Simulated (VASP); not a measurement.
# Be3Pd (I4/mmm) in VASP: a series of runs

Be3Pd is run at these levels: r2SCAN; tasks: single point.

Program: VASP 6.6.1. These are calculated values, not measurements. Logs are shortened: lines on timing, memory, paths and dates and some standing lists are left out, and cuts for length are marked.

## 1. The cell of the first run

Symmetry: I4/mmm, No. 139, tetragonal system. Conventional cell: a = 3.260 Å, b = 3.260 Å, c = 7.060 Å, α = 90.00°, β = 90.00°, γ = 90.00°. Within 3.0 Å of Be (site symmetry -4m2) lie 8 Be at 2.31 to 2.40 Å and 4 Pd at 2.40 Å. Within 3.0 Å of Be (site symmetry 4/mmm) lie 4 Pd at 2.31 Å and 8 Be at 2.40 Å. Pd (site symmetry 4/mmm) has 12 Be at 2.31 to 2.40 Å within 3.0 Å.

## 2. Single point, r2SCAN

POSCAR

```
Be3Pd
1.0
    4.2161309221     -0.0032765209      0.0000001564
    1.6982571127      3.8589757018      0.0000001564
   -2.9571941029     -1.9278496462      2.3052482441
Be Pd
3 1
Direct
    0.7500000000      0.2500000000      0.5000000000
    0.2500000000      0.7500000000      0.5000000000
    0.5000000000      0.5000000000      0.0000000000
    0.0000000000      0.0000000000      0.0000000000
```

INCAR.step1

```
SYSTEM = Be3Pd
PREC     = Accurate       ! precision mode
ENCUT    = 520            ! plane-wave cutoff, eV
ISMEAR   = 1              ! smearing method
SIGMA    = 0.1            ! smearing width, eV
LREAL    = .FALSE.        ! projectors in reciprocal space
LASPH    = .TRUE.         ! aspherical terms in the spheres
NELM     = 60             ! most SCF steps
NBANDS   = 16             ! bands
GGA      = PE             ! functional
ALGO     = Normal         ! electronic algorithm
EDIFF    = 1E-4           ! SCF threshold, eV
LWAVE    = .TRUE.         ! write WAVECAR
LCHARG   = .FALSE.        ! write CHGCAR
```

INCAR.step2

```
SYSTEM = Be3Pd
PREC     = Accurate       ! precision mode
ENCUT    = 520            ! plane-wave cutoff, eV
EDIFF    = 1E-6           ! SCF threshold, eV
ISMEAR   = 1              ! smearing method
SIGMA    = 0.1            ! smearing width, eV
LREAL    = .FALSE.        ! projectors in reciprocal space
LASPH    = .TRUE.         ! aspherical terms in the spheres
NELM     = 60             ! most SCF steps
ALGO     = Normal         ! electronic algorithm
ISIF     = 2              ! what is computed and relaxed
LWAVE    = .FALSE.        ! write WAVECAR
LCHARG   = .FALSE.        ! write CHGCAR
METAGGA  = R2SCAN         ! meta-GGA
LMIXTAU  = .TRUE.       
NBANDS   = 16             ! bands
ISTART   = 1
```

KPOINTS

```
Automatic mesh
0
G
  10 10 10
  0 0 0
```

Potentials or basis: VASP PAW PBE potentials, release 64 (Be, Pd).

Started as:

```
$ cat potpaw_PBE.64/Be/POTCAR potpaw_PBE.64/Pd/POTCAR > POTCAR
$ cp INCAR.step1 INCAR
$ mpirun -np 1 vasp_std > vasp.out
$ cp INCAR.step2 INCAR
$ mpirun -np 1 vasp_std > vasp.out
```

OUTCAR:

```text
SYSTEM = Be3Pd
   PREC = Accurate
   ENCUT = 520
   EDIFF = 1E-6
   ISMEAR = 1
   LREAL = .FALSE.
   LASPH = .TRUE.
   NELM = 60
   ISIF = 2
   METAGGA = R2SCAN
   ISTART = 1

 ion  position               nearest neighbor table
   1  0.750  0.250  0.500-   2 2.31   2 2.31   2 2.31   2 2.31   4 2.40   4 2.40   4 2.40   4 2.40

   2  0.250  0.750  0.500-   1 2.31   1 2.31   1 2.31   1 2.31   4 2.40   4 2.40   4 2.40   4 2.40

   3  0.500  0.500  0.000-   4 2.31   4 2.31   4 2.31   4 2.31
   4  0.000  0.000  0.000-   3 2.31   3 2.31   3 2.31   3 2.31   2 2.40   1 2.40   2 2.40   1 2.40
                             2 2.40   1 2.40   2 2.40   1 2.40

  LATTYP: Found a body centered tetragonal cell.
 ALAT       =     3.2601135526
 C/A-ratio  =     2.1656296093

  Lattice vectors:

 A1 = (   4.2161309221,  -0.0032765209,   0.0000001564)
 A2 = (   1.6982571127,   3.8589757018,   0.0000001564)
 A3 = (  -2.9571941029,  -1.9278496462,   2.3052482441)

Analysis of symmetry for initial positions (statically):
=====================================================================
 Subroutine PRICEL returns:
 Original cell was already a primitive cell.

 Routine SETGRP: Setting up the symmetry group for a
 body centered tetragonal supercell.

 Subroutine GETGRP returns: Found 16 space group operations
 (whereof 16 operations were pure point group operations)
 out of a pool of 16 trial point group operations.

The static configuration has the point symmetry D_4h.

Analysis of symmetry for dynamics (positions and initial velocities):
=====================================================================
 Subroutine PRICEL returns:
 Original cell was already a primitive cell.

 Routine SETGRP: Setting up the symmetry group for a
 body centered tetragonal supercell.

 Subroutine GETGRP returns: Found 16 space group operations
 (whereof 16 operations were pure point group operations)
 out of a pool of 16 trial point group operations.

The dynamic configuration has the point symmetry D_4h.

 Subroutine INISYM returns: Found 16 space group operations
 (whereof 16 operations are pure point group operations),
 and found     1 'primitive' translations

----------------------------------------------------------------------------------------

                                     Primitive cell

  volume of cell :      37.5191

  direct lattice vectors                    reciprocal lattice vectors
     4.216130922 -0.003276521  0.000000156     0.237103187 -0.104344323  0.216896372
     1.698257113  3.858975702  0.000000156     0.000201308  0.259047522  0.216896372
    -2.957194103 -1.927849646  2.305248244    -0.000000016 -0.000000010  0.433792731

  length of vectors
     4.216132195  4.216132195  4.216132195     0.337860467  0.337860467  0.433792731

  position of ions in fractional coordinates (direct lattice)
     0.750000000  0.250000000  0.500000000
     0.250000000  0.750000000  0.500000000
     0.500000000  0.500000000  0.000000000
     0.000000000  0.000000000  0.000000000

  ion indices of the primitive-cell ions
   primitive index   ion index
                 1           1
                 2           2
                 3           3
                 4           4

----------------------------------------------------------------------------------------

 KPOINTS: Automatic mesh

Automatic generation of k-mesh.
 Grid dimensions read from file:
 generate k-points for:   10   10   10

 Generating k-lattice:

  Cartesian coordinates                     Fractional coordinates (reciprocal lattice)
     0.023710319 -0.010434432  0.021689637     0.100000000 -0.000000000 -0.000000000
     0.000020131  0.025904752  0.021689637    -0.000000000  0.100000000  0.000000000
    -0.000000002 -0.000000001  0.043379273     0.000000000  0.000000000  0.100000000

  Length of vectors
     0.033786047  0.033786047  0.043379273

  Shift w.r.t. Gamma in fractional coordinates (k-lattice)
     0.000000000  0.000000000  0.000000000

 Subroutine IBZKPT returns following result:
 ===========================================

 Found    102 irreducible k-points:

 Following reciprocal coordinates:
            Coordinates               Weight
  0.000000  0.000000  0.000000      1.000000
  0.100000 -0.000000  0.000000      8.000000
  0.200000 -0.000000  0.000000      8.000000
  0.300000  0.000000  0.000000      8.000000
  0.400000  0.000000  0.000000      8.000000
  0.500000  0.000000  0.000000      4.000000
[... 16 lines left out ...]
  0.300000  0.300000  0.000000      8.000000
  0.400000  0.300000  0.000000     16.000000
 [... further k-points ...]
   k-points           NKPTS =    102   k-points in BZ     NKDIM =    102   number of bands    NBANDS=     16
   number of dos      NEDOS =    301   number of ions     NIONS =      4
   total plane-waves  NPLWV =  32768
   dimension x,y,z NGX =    32 NGY =   32 NGZ =   32
   dimension x,y,z NGXF=    64 NGYF=   64 NGZF=   64
   ions per type =               3   1
   NGX,Y,Z   is equivalent  to a cutoff of  12.62, 12.62, 12.62 a.u.
   NGXF,Y,Z  is equivalent  to a cutoff of  25.24, 25.24, 25.24 a.u.
 SYSTEM =  Be3Pd
   PREC   = accura    normal or accurate (medium, high low for compatibility)
   ISTART =      1    job   : 0-new  1-cont  2-samecut
   ICHARG =      0    charge: 1-file 2-atom 10-const
   ISPIN  =      1    spin polarized calculation?
   LNONCOLLINEAR =      F non collinear calculations
   LSORBIT =      F    spin-orbit coupling
   LASPH  =      T    aspherical Exc in radial PAW
   ENCUT  =  520.0 eV  38.22 Ry    6.18 a.u.   7.84  7.84  7.84*2*pi/ulx,y,z
   NELM   =     60;   NELMIN=  2; NELMDL=  0     # of ELM steps
   EDIFF  = 0.1E-05   stopping-criterion for ELM
   LREAL  =      F    real-space projection
[... 7 lines left out ...]
   TEBEG  =    0.0;   TEEND  =   0.0 temperature during run
   PSTRESS=    0.0 pullay stress
   NELECT =      16.0000    total number of electrons
   NUPDOWN=      -1.0000    fix difference up-down
   EMIN   =  10.00;   EMAX   =-10.00  energy-range for DOS
   EFERMI =   0.00;   METHOD = LEGACY
   ISMEAR =     1;   SIGMA  =   0.10  broadening in eV -4-tet -1-fermi 0-gaus
   EFERMI_NEDOS =   21; number of points for ismear=-14 and -15
   IALGO  =     38    algorithm
   IMIX   =      4    mixing-type and parameters
     AMIX     =   0.40;   BMIX     =  1.00
     AMIX_MAG =   1.60;   BMIX_MAG =  1.00
  volume/ion in A,a.u.               =       9.38        63.30
  Fermi-wavevector in a.u.,A,eV,Ry     =   1.232246  2.328607 20.659493  1.518430
  Thomas-Fermi vector in A             =   2.367024
   LORBIT       =      0    0 simple, 1 ext, 2 COOP (PROOUT), +10 PAW based schemes
   METAGGA = R2SCAN    functional components
   LHFCALC =     F    Hartree Fock is set to
   AEXX    =    0.0000 exact exchange contribution
   IVDW    =     0    specifies the selected vdW correction
   LEPSILON=     F    determine dielectric tensor
   LRPA    =     F    only Hartree local field effects (RPA)
 non-spin polarized calculation
 Methfessel and Paxton  Order N= 1 SIGMA  =   0.10
  energy-cutoff  :      520.00
  volume of cell :       37.52
 maximum number of plane-waves:      1022
   NGX = 15   NGY = 15   NGZ = 15

 number of electron      16.0000003 magnetization

 Free energy of the ion-electron system (eV)
  ---------------------------------------------------
  ext. energy  EPLUGINS =         0.00000000
  ---------------------------------------------------
  free energy    TOTEN  =       -37.19560216 eV

  energy without entropy =      -37.19603292  energy(sigma->0) =      -37.19574574

 E-fermi :   8.7060     XC(G=0): -12.6524

 val. band max:        8.6946493895   @ k =  -0.3000  -0.3000   0.1000
 cond. band min:       8.7765876318   @ k =  -0.4000   0.5000   0.4000
 fundamental gap:      0.0819382423
 Fermi energy:         8.7060136644

 k-point     1 :       0.0000    0.0000    0.0000
  band No.  band energies     occupation
      1      -2.3271      2.00000
      2       2.8885      2.00000
      3       3.3152      2.00000
      4       3.7934      2.00000
      5       3.7934      2.00000
      6       4.8760      2.00000
[... 8 lines left out ...]
     15      17.8111      0.00000
     16      21.5941      0.00000

 k-point     2 :       0.1000   -0.0000    0.0000
  band No.  band energies     occupation
      1      -2.1639      2.00000
      2       2.9187      2.00000
      3       3.2811      2.00000
      4       3.5978      2.00000
      5       3.8532      2.00000
      6       4.7182      2.00000
[... 8 lines left out ...]
     15      17.9633      0.00000
     16      20.7649      0.00000

 k-point     3 :       0.2000   -0.0000    0.0000
  band No.  band energies     occupation
      1      -1.6857      2.00000
      2       2.8054      2.00000
      3       2.9581      2.00000
      4       3.7080      2.00000
      5       3.9901      2.00000
      6       4.3732      2.00000
[... 8 lines left out ...]
     15      19.1802      0.00000
     16      19.4870      0.00000

 k-point     4 :       0.3000    0.0000    0.0000
  band No.  band energies     occupation
      1      -0.9341      2.00000
      2       2.3083      2.00000
      3       2.8217      2.00000
      4       3.8577      2.00000
      5       4.0861      2.00000
      6       4.3235      2.00000
[... 8 lines left out ...]
     15      18.6400      0.00000
     16      21.2829      0.00000
[... 324 lines left out ...]
 k-point    22 :      -0.2000    0.2000   -0.0000
  band No.  band energies     occupation
      1      -1.2784      2.00000
      2       3.0940      2.00000
      3       3.2465      2.00000
      4       3.3921      2.00000
      5       3.5972      2.00000
      6       3.9464      2.00000
[... 8 lines left out ...]
     15      19.7499      0.00000
     16      20.5800      0.00000

 k-point    23 :       0.3000    0.3000    0.0000
  band No.  band energies     occupation
      1       0.7075      2.00000
      2       2.1403      2.00000
      3       3.3579      2.00000
      4       3.4105      2.00000
      5       3.8749      2.00000
      6       4.1928      2.00000
[... 8 lines left out ...]
     15      20.5586      0.00000
     16      21.5112      0.00000

 k-point    24 :       0.4000    0.3000    0.0000
  band No.  band energies     occupation
      1       1.4687      2.00000
      2       1.7716      2.00000
      3       3.3257      2.00000
      4       3.5906      2.00000
      5       3.9779      2.00000
      6       4.3075      2.00000
[... 8 lines left out ...]
     15      21.6799      0.00000
     16      22.3234      0.00000

 [... further k-points ...]

------------------------ aborting loop because EDIFF is reached ----------------------------------------

  FORCE on cell =-STRESS in cart. coord.  units (eV):
  Direction    XX          YY          ZZ          XY          YZ          ZX
  --------------------------------------------------------------------------------------
  -------------------------------------------------------------------------------------
  Total        1.9754358      1.9815424      1.9860559     -0.0069234     -0.0000000     -0.0000000
  in kB       84.3570025     84.6177703     84.8105099     -0.2956499     -0.0000000     -0.0000000
  external PRESSURE =      84.5950943 kB  Pullay stress =       0.0000000 kB

 VOLUME and BASIS-vectors are now :
 -----------------------------------------------------------------------------
  energy-cutoff  :      520.00
  volume of cell :       37.52
      direct lattice vectors                 reciprocal lattice vectors
     4.216130922 -0.003276521  0.000000156     0.237103187 -0.104344323  0.216896372
     1.698257113  3.858975702  0.000000156     0.000201308  0.259047522  0.216896372
    -2.957194103 -1.927849646  2.305248244    -0.000000016 -0.000000010  0.433792731

 POSITION                                       TOTAL-FORCE (eV/Angst)
 -----------------------------------------------------------------------------------
      2.10807     -0.00164      1.15262        -0.000000      0.000000     -0.000000
      0.84913      1.92949      1.15262         0.000000     -0.000000     -0.000000
      2.95719      1.92785      0.00000        -0.000000     -0.000000      0.000000
      0.00000      0.00000      0.00000        -0.000000     -0.000000      0.000000
 -----------------------------------------------------------------------------------
    total drift:                               -0.000000      0.000000     -0.000000

  FREE ENERGIE OF THE ION-ELECTRON SYSTEM (eV)
  ---------------------------------------------------
  free  energy   TOTEN  =       -37.1956021582 eV

  energy  without entropy=      -37.1960329166  energy(sigma->0) =      -37.19574574
```

Wall time 4 min (1 thread of Intel Xeon 8259CL, shared host); peak memory 0.22 GiB.

What came out:

| Quantity | Value |
| --- | --- |
| Free energy | -37.1956 eV |
| Pressure | 8.5 GPa |
| Band gap on the k mesh | zero (bands 8 and 9 overlap by 5.29 eV) |

Caveat: the cell stands under pressure; the PAW data sets were made with another functional, which shifts forces and pressure a little.

## 3. Single point, r2SCAN

This run uses another cell than the first one, of 9.48 Å³/atom.

POSCAR

```
Be3Pd
1.0
    4.2317003623     -0.0027948044      0.0000001569
    1.7049803110      3.8730269695      0.0000001569
   -2.9683404225     -1.9351161385      2.3133474521
Be Pd
3 1
Direct
    0.7500000000      0.2500000000      0.5000000000
    0.2500000000      0.7500000000      0.5000000000
    0.5000000000      0.5000000000      0.0000000000
    0.0000000000      0.0000000000      0.0000000000
```

INCAR.step1

```
PREC     = Accurate       # precision mode
ENCUT    = 520            # plane-wave cutoff, eV
ISMEAR   = 1              # smearing method
SIGMA    = 0.1            # smearing width, eV
LREAL    = F              # projectors in reciprocal space
LASPH    = T              # aspherical terms in the spheres
NELM     = 60             # most SCF steps
NBANDS   = 16             # bands
GGA      = PE             # functional
ALGO     = Normal         # electronic algorithm
EDIFF    = 1E-4           # SCF threshold, eV
LWAVE    = T              # write WAVECAR
LCHARG   = F              # write CHGCAR
```

INCAR.step2

```
PREC     = Accurate       # precision mode
ENCUT    = 520            # plane-wave cutoff, eV
EDIFF    = 1E-6           # SCF threshold, eV
ISMEAR   = 1              # smearing method
SIGMA    = 0.1            # smearing width, eV
LREAL    = F              # projectors in reciprocal space
LASPH    = T              # aspherical terms in the spheres
NELM     = 60             # most SCF steps
ALGO     = Normal         # electronic algorithm
ISIF     = 2              # what is computed and relaxed
LWAVE    = F              # write WAVECAR
LCHARG   = F              # write CHGCAR
METAGGA  = R2SCAN         # meta-GGA
LMIXTAU  = T            
NBANDS   = 16             # bands
ISTART   = 1
```

KPOINTS

```
Automatic mesh
0
Gamma
  10 10 10
```

Potentials or basis: VASP PAW PBE potentials, release 64 (Be, Pd).

Started as:

```
$ cat potpaw_PBE.64/Be/POTCAR potpaw_PBE.64/Pd/POTCAR > POTCAR
$ cp INCAR.step1 INCAR
$ mpirun -np 1 vasp_std > vasp.out
$ cp INCAR.step2 INCAR
$ mpirun -np 1 vasp_std > vasp.out
```

OUTCAR:

```text
PREC = Accurate
   ENCUT = 520
   EDIFF = 1E-6
   ISMEAR = 1
   LREAL = F
   LASPH = T
   NELM = 60
   ISIF = 2
   METAGGA = R2SCAN
   ISTART = 1

 ion  position               nearest neighbor table
   1  0.750  0.250  0.500-   2 2.31   2 2.31   2 2.31   2 2.31   4 2.41   4 2.41   4 2.41   4 2.41

   2  0.250  0.750  0.500-   1 2.31   1 2.31   1 2.31   1 2.31   4 2.41   4 2.41   4 2.41   4 2.41

   3  0.500  0.500  0.000-   4 2.31   4 2.31   4 2.31   4 2.31
   4  0.000  0.000  0.000-   3 2.31   3 2.31   3 2.31   3 2.31   2 2.41   1 2.41   1 2.41   2 2.41
[... 659 lines left out ...]
  --------------------------------------------------------------------------------------
  -------------------------------------------------------------------------------------
  Total        1.5147720      1.5214351      1.5263599     -0.0075544     -0.0000000     -0.0000000
  in kB       63.9919395     64.2734231     64.4814743     -0.3191368     -0.0000000     -0.0000000
  external PRESSURE =      64.2489456 kB  Pullay stress =       0.0000000 kB

 VOLUME and BASIS-vectors are now :
 -----------------------------------------------------------------------------
  energy-cutoff  :      520.00
  volume of cell :       37.93
      direct lattice vectors                 reciprocal lattice vectors
     4.231700362 -0.002794804  0.000000157     0.236242934 -0.103998652  0.216137001
     1.704980311  3.873026970  0.000000157     0.000170467  0.258120930  0.216137001
    -2.968340422 -1.935116138  2.313347452    -0.000000016 -0.000000010  0.432273989

 POSITION                                       TOTAL-FORCE (eV/Angst)
 -----------------------------------------------------------------------------------
      2.11585     -0.00140      1.15667        -0.000000     -0.000000     -0.000000
      0.85249      1.93651      1.15667         0.000000      0.000000      0.000000
      2.96834      1.93512      0.00000         0.000000      0.000000      0.000000
      0.00000      0.00000      0.00000         0.000000      0.000000      0.000000
 -----------------------------------------------------------------------------------
    total drift:                               -0.000000      0.000000     -0.000000

  FREE ENERGIE OF THE ION-ELECTRON SYSTEM (eV)
  ---------------------------------------------------
  free  energy   TOTEN  =       -37.2145028865 eV

  energy  without entropy=      -37.2150235128  energy(sigma->0) =      -37.21467643
```

OUTCAR.step1:

```text
PREC = Accurate
   ENCUT = 520
   ISMEAR = 1
   LREAL = F
[... 688 lines left out ...]
      2.11585     -0.00140      1.15667         0.000000     -0.000000      0.000000
      0.85249      1.93651      1.15667        -0.000000      0.000000     -0.000000
      2.96834      1.93512      0.00000         0.000000     -0.000000      0.000000
      0.00000      0.00000      0.00000         0.000000     -0.000000      0.000000
 -----------------------------------------------------------------------------------
    total drift:                               -0.000000      0.000000     -0.000000

  FREE ENERGIE OF THE ION-ELECTRON SYSTEM (eV)
  ---------------------------------------------------
  free  energy   TOTEN  =       -17.7147143252 eV

  energy  without entropy=      -17.7148334013  energy(sigma->0) =      -17.71475402
```

It took 4.7 min on 1 thread of Intel Xeon 8259CL, shared host; peak memory 0.22 GiB.

Results:

```
Free energy            : -37.2145 eV
Pressure               : 6.4 GPa
Band gap on the k mesh : zero (bands 8 and 9 overlap by 5.27 eV)
```

Caveat: the cell stands under pressure; the PAW data sets were made with another functional, which shifts forces and pressure a little.

The gap in the log of VASP goes by the Fermi energy; the results here count the filled bands.